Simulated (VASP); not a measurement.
# ZrIr2 (Fd-3m) in VASP: single point with r2SCAN

Aim: the single point of ZrIr2 with r2SCAN.

Program: VASP 6.6.1. These are calculated values, not measurements. Logs are shortened: lines on timing, memory, paths and dates and some standing lists are left out, and cuts for length are marked.

### Step 1. The structure

Symmetry: Fd-3m, No. 227, cubic system. Conventional cell: a = 7.473 Å, b = 7.473 Å, c = 7.473 Å, α = 90.00°, β = 90.00°, γ = 90.00°. Zr (site symmetry -43m) is surrounded by 12 Ir at 3.10 Å and 4 Zr at 3.24 Å. Around Ir (site symmetry -3m) lie 6 Ir at 2.64 Å.

### Step 2. Single point, r2SCAN

Input file POSCAR:

```
ZrIr2
1.0
    0.0000000000      3.7363400100      3.7363400100
    3.7363400100      0.0000000000      3.7363400100
    3.7363400100      3.7363400100      0.0000000000
Zr Ir
2 4
Direct
    0.0000000000      0.0000000000      0.0000000000
    0.2500000000      0.2500000000      0.2500000000
    0.6250000000      0.6250000000      0.6250000000
    0.1250000000      0.6250000000      0.6250000000
    0.6250000000      0.6250000000      0.1250000000
    0.6250000000      0.1250000000      0.6250000000
```

Input file INCAR.step1:

```
SYSTEM = ZrIr2
PREC = Accurate
ENCUT = 520
ISMEAR = -1
SIGMA = 0.0709
LREAL = .FALSE.
LASPH = .TRUE.
NELM = 100
NBANDS = 39
GGA = PE
ALGO = Normal
EDIFF = 1E-4
LWAVE = .TRUE.
LCHARG = .FALSE.
```

Input file INCAR.step2:

```
SYSTEM = ZrIr2
PREC = Accurate
ENCUT = 520
EDIFF = 1E-6
ISMEAR = -1
SIGMA = 0.0709
LREAL = .FALSE.
LASPH = .TRUE.
NELM = 100
ALGO = Normal
ISIF = 2
LWAVE = .FALSE.
LCHARG = .FALSE.
METAGGA = R2SCAN
LMIXTAU = .TRUE.
NBANDS = 39
ISTART = 1
```

Input file KPOINTS:

```
regular mesh
0
G
  8 8 8
  0 0 0
```

Potentials or basis: VASP PAW PBE potentials, release 64 (Zr_sv, Ir).

Command:

```console
cat potpaw_PBE.64/Zr_sv/POTCAR potpaw_PBE.64/Ir/POTCAR > POTCAR
cp INCAR.step1 INCAR
mpirun -np 1 vasp_std > vasp.out
cp INCAR.step2 INCAR
mpirun -np 1 vasp_std > vasp.out
```

OUTCAR:

```text
SYSTEM = ZrIr2
   PREC = Accurate
   ENCUT = 520
   EDIFF = 1E-6
   ISMEAR = -1
   LREAL = .FALSE.
   LASPH = .TRUE.
   NELM = 100
   ISIF = 2
   METAGGA = R2SCAN
   ISTART = 1

 ion  position               nearest neighbor table
   1  0.000  0.000  0.000-   5 3.10   5 3.10   4 3.10   6 3.10   4 3.10   3 3.10   3 3.10   6 3.10
                             3 3.10   4 3.10   6 3.10   5 3.10   2 3.24   2 3.24   2 3.24   2 3.24
   2  0.250  0.250  0.250-   4 3.10   6 3.10   5 3.10   5 3.10   6 3.10   3 3.10   4 3.10   3 3.10
                             3 3.10   4 3.10   6 3.10   5 3.10   1 3.24   1 3.24   1 3.24   1 3.24
   3  0.625  0.625  0.625-   4 2.64   5 2.64   6 2.64   5 2.64   6 2.64   4 2.64   1 3.10   2 3.10
                             1 3.10   2 3.10   1 3.10   2 3.10
   4  0.125  0.625  0.625-   3 2.64   5 2.64   6 2.64   3 2.64   5 2.64   6 2.64   1 3.10   2 3.10
                             2 3.10   1 3.10   2 3.10   1 3.10
   5  0.625  0.625  0.125-   3 2.64   3 2.64   4 2.64   6 2.64   6 2.64   4 2.64   1 3.10   2 3.10
                             1 3.10   2 3.10   1 3.10   2 3.10
   6  0.625  0.125  0.625-   3 2.64   5 2.64   3 2.64   4 2.64   5 2.64   4 2.64   1 3.10   2 3.10
                             1 3.10   2 3.10   1 3.10   2 3.10

  LATTYP: Found a face centered cubic cell.
 ALAT       =     7.4726800200

  Lattice vectors:

 A1 = (   0.0000000000,   3.7363400100,   3.7363400100)
 A2 = (   3.7363400100,   0.0000000000,   3.7363400100)
 A3 = (   3.7363400100,   3.7363400100,   0.0000000000)

Analysis of symmetry for initial positions (statically):
=====================================================================
 Subroutine PRICEL returns:
 Original cell was already a primitive cell.

 Routine SETGRP: Setting up the symmetry group for a
 face centered cubic supercell.

 Subroutine GETGRP returns: Found 48 space group operations
 (whereof 24 operations were pure point group operations)
 out of a pool of 48 trial point group operations.

The static configuration has the point symmetry T_d .
 The point group associated with its full space group is O_h .

Analysis of symmetry for dynamics (positions and initial velocities):
=====================================================================
 Subroutine PRICEL returns:
 Original cell was already a primitive cell.

 Routine SETGRP: Setting up the symmetry group for a
 face centered cubic supercell.

 Subroutine GETGRP returns: Found 48 space group operations
 (whereof 24 operations were pure point group operations)
 out of a pool of 48 trial point group operations.

The dynamic configuration has the point symmetry T_d .
 The point group associated with its full space group is O_h .

 Subroutine INISYM returns: Found 48 space group operations
 (whereof 24 operations are pure point group operations),
 and found     1 'primitive' translations

----------------------------------------------------------------------------------------

                                     Primitive cell

  volume of cell :     104.3204

  direct lattice vectors                    reciprocal lattice vectors
     0.000000000  3.736340010  3.736340010    -0.133820798  0.133820798  0.133820798
     3.736340010  0.000000000  3.736340010     0.133820798 -0.133820798  0.133820798
     3.736340010  3.736340010  0.000000000     0.133820798  0.133820798 -0.133820798

  length of vectors
     5.283982716  5.283982716  5.283982716     0.231784420  0.231784420  0.231784420

  position of ions in fractional coordinates (direct lattice)
     0.000000000  0.000000000  0.000000000
     0.250000000  0.250000000  0.250000000
     0.625000000  0.625000000  0.625000000
     0.125000000  0.625000000  0.625000000
     0.625000000  0.625000000  0.125000000
     0.625000000  0.125000000  0.625000000

  ion indices of the primitive-cell ions
   primitive index   ion index
                 1           1
                 2           2
                 3           3
                 4           4
                 5           5
                 6           6

----------------------------------------------------------------------------------------

 KPOINTS: regular mesh

Automatic generation of k-mesh.
 Grid dimensions read from file:
 generate k-points for:    8    8    8

 Generating k-lattice:

  Cartesian coordinates                     Fractional coordinates (reciprocal lattice)
    -0.016727600  0.016727600  0.016727600     0.125000000  0.000000000  0.000000000
     0.016727600 -0.016727600  0.016727600     0.000000000  0.125000000  0.000000000
     0.016727600  0.016727600 -0.016727600     0.000000000  0.000000000  0.125000000

  Length of vectors
     0.028973053  0.028973053  0.028973053

  Shift w.r.t. Gamma in fractional coordinates (k-lattice)
     0.000000000  0.000000000  0.000000000

 Subroutine IBZKPT returns following result:
 ===========================================

 Found     29 irreducible k-points:

 Following reciprocal coordinates:
            Coordinates               Weight
  0.000000  0.000000  0.000000      1.000000
  0.125000  0.000000  0.000000      8.000000
  0.250000  0.000000  0.000000      8.000000
  0.375000  0.000000  0.000000      8.000000
  0.500000  0.000000  0.000000      4.000000
  0.125000  0.125000  0.000000      6.000000
[... 16 lines left out ...]
  0.500000  0.250000  0.125000     48.000000
 -0.375000  0.250000  0.125000     24.000000
 [... further k-points ...]
   k-points           NKPTS =     29   k-points in BZ     NKDIM =     29   number of bands    NBANDS=     39
   number of dos      NEDOS =    301   number of ions     NIONS =      6
   total plane-waves  NPLWV =  64000
   dimension x,y,z NGX =    40 NGY =   40 NGZ =   40
   dimension x,y,z NGXF=    80 NGYF=   80 NGZF=   80
   ions per type =               2   4
   NGX,Y,Z   is equivalent  to a cutoff of  12.58, 12.58, 12.58 a.u.
   NGXF,Y,Z  is equivalent  to a cutoff of  25.17, 25.17, 25.17 a.u.
 SYSTEM =  ZrIr2
   PREC   = accura    normal or accurate (medium, high low for compatibility)
   ISTART =      1    job   : 0-new  1-cont  2-samecut
   ICHARG =      0    charge: 1-file 2-atom 10-const
   ISPIN  =      1    spin polarized calculation?
   LNONCOLLINEAR =      F non collinear calculations
   LSORBIT =      F    spin-orbit coupling
   LASPH  =      T    aspherical Exc in radial PAW
   ENCUT  =  520.0 eV  38.22 Ry    6.18 a.u.   9.82  9.82  9.82*2*pi/ulx,y,z
   NELM   =    100;   NELMIN=  2; NELMDL=  0     # of ELM steps
   EDIFF  = 0.1E-05   stopping-criterion for ELM
   LREAL  =      F    real-space projection
   EDIFFG = 0.1E-04   stopping-criterion for IOM
   NSW    =      0    number of steps for IOM
   IBRION =     -1    ionic relax: 0-MD 1-quasi-New 2-CG
   NFREE  =      0    steps in history (QN), initial steepest desc. (CG)
   ISIF   =      2    stress and relaxation
   ISYM   =      2    0-nonsym 1-usesym 2-fastsym
   POTIM  = 0.5000    time-step for ionic-motion
   TEBEG  =    0.0;   TEEND  =   0.0 temperature during run
   PSTRESS=    0.0 pullay stress
   NELECT =      60.0000    total number of electrons
   NUPDOWN=      -1.0000    fix difference up-down
   EMIN   =  10.00;   EMAX   =-10.00  energy-range for DOS
   EFERMI =   0.00;   METHOD = LEGACY
   ISMEAR =    -1;   SIGMA  =   0.07  broadening in eV -4-tet -1-fermi 0-gaus
   EFERMI_NEDOS =   21; number of points for ismear=-14 and -15
   IALGO  =     38    algorithm
   IMIX   =      4    mixing-type and parameters
     AMIX     =   0.40;   BMIX     =  1.00
     AMIX_MAG =   1.60;   BMIX_MAG =  1.00
  volume/ion in A,a.u.               =      17.39       117.33
  Fermi-wavevector in a.u.,A,eV,Ry     =   1.361452  2.572770 25.219083  1.853550
  Thomas-Fermi vector in A             =   2.488026
   LORBIT       =      0    0 simple, 1 ext, 2 COOP (PROOUT), +10 PAW based schemes
   METAGGA = R2SCAN    functional components
   LHFCALC =     F    Hartree Fock is set to
   AEXX    =    0.0000 exact exchange contribution
   IVDW    =     0    specifies the selected vdW correction
   LEPSILON=     F    determine dielectric tensor
   LRPA    =     F    only Hartree local field effects (RPA)
 non-spin polarized calculation
  energy-cutoff  :      520.00
  volume of cell :      104.32
 maximum number of plane-waves:      2826
   NGX = 19   NGY = 19   NGZ = 19

 number of electron      59.9999996 magnetization

 Free energy of the ion-electron system (eV)
  ---------------------------------------------------
  ext. energy  EPLUGINS =         0.00000000
  ---------------------------------------------------
  free energy    TOTEN  =      -259.49810705 eV

  energy without entropy =     -259.39957809  energy(sigma->0) =     -259.44884257

 E-fermi :   9.4603     XC(G=0): -13.7542

 val. band max:        9.4567931073   @ k =   0.1250   0.1250   0.0000
 cond. band min:       9.4743851974   @ k =   0.3750   0.2500   0.0000
 fundamental gap:      0.0175920901
 Fermi energy:         9.4603120762

 k-point     1 :       0.0000    0.0000    0.0000
  band No.  band energies     occupation
      1     -41.8389      2.00000
      2     -41.7546      2.00000
      3     -19.2258      2.00000
      4     -19.2258      2.00000
      5     -19.2258      2.00000
      6     -18.9807      2.00000
[... 31 lines left out ...]
     38      11.6730      0.00000
     39      13.3108      0.00000

 k-point     2 :       0.1250    0.0000    0.0000
  band No.  band energies     occupation
      1     -41.8364      2.00000
      2     -41.7570      2.00000
      3     -19.2290      2.00000
      4     -19.2290      2.00000
      5     -19.2232      2.00000
      6     -18.9848      2.00000
[... 913 lines left out ...]
     38      12.3794      0.00000
     39      12.7289      0.00000

 k-point    24 :      -0.3750    0.2500    0.1250
  band No.  band energies     occupation
      1     -41.8111      2.00000
      2     -41.7819      2.00000
      3     -19.2777      2.00000
      4     -19.2564      2.00000
      5     -19.1708      2.00000
      6     -19.0379      2.00000
[... 31 lines left out ...]
     38      12.0519      0.00000
     39      12.7227      0.00000

 [... further k-points ...]

------------------------ aborting loop because EDIFF is reached ----------------------------------------

  FORCE on cell =-STRESS in cart. coord.  units (eV):
  Direction    XX          YY          ZZ          XY          YZ          ZX
  --------------------------------------------------------------------------------------
  -------------------------------------------------------------------------------------
  Total       -5.0620420     -5.0620420     -5.0620420     -0.0000000      0.0000000      0.0000000
  in kB      -77.7440500    -77.7440500    -77.7440500     -0.0000000      0.0000000      0.0000000
  external PRESSURE =     -77.7440500 kB  Pullay stress =       0.0000000 kB

 VOLUME and BASIS-vectors are now :
 -----------------------------------------------------------------------------
  energy-cutoff  :      520.00
  volume of cell :      104.32
      direct lattice vectors                 reciprocal lattice vectors
     0.000000000  3.736340010  3.736340010    -0.133820798  0.133820798  0.133820798
     3.736340010  0.000000000  3.736340010     0.133820798 -0.133820798  0.133820798
     3.736340010  3.736340010  0.000000000     0.133820798  0.133820798 -0.133820798

 POSITION                                       TOTAL-FORCE (eV/Angst)
 -----------------------------------------------------------------------------------
      0.00000      0.00000      0.00000        -0.000000     -0.000000     -0.000000
      1.86817      1.86817      1.86817         0.000000      0.000000      0.000000
      4.67043      4.67043      4.67043         0.000000     -0.000000     -0.000000
      4.67043      2.80226      2.80226         0.000000     -0.000000     -0.000000
      2.80226      2.80226      4.67043         0.000000     -0.000000     -0.000000
      2.80226      4.67043      2.80226         0.000000     -0.000000     -0.000000
 -----------------------------------------------------------------------------------
    total drift:                                0.000000      0.000000      0.000000

  FREE ENERGIE OF THE ION-ELECTRON SYSTEM (eV)
  ---------------------------------------------------
  free  energy   TOTEN  =      -259.4981070468 eV

  energy  without entropy=     -259.3995780896  energy(sigma->0) =     -259.44884257
```

It took 6.7 min on 1 thread of Intel Xeon Platinum 8259CL at 2.50GHz (Skylake/Cascade Lake), shared host; peak memory 0.32 GiB.

Results:

| Quantity | Value |
| --- | --- |
| Free energy | -259.4981 eV |
| Pressure | -7.8 GPa |
| Band gap on the k mesh | none (metal or under the smearing width) |

Caveat: the PAW data sets were made with another functional, which shifts forces and pressure a little. The run has no spin-orbit coupling, so splittings on Ir are missing.
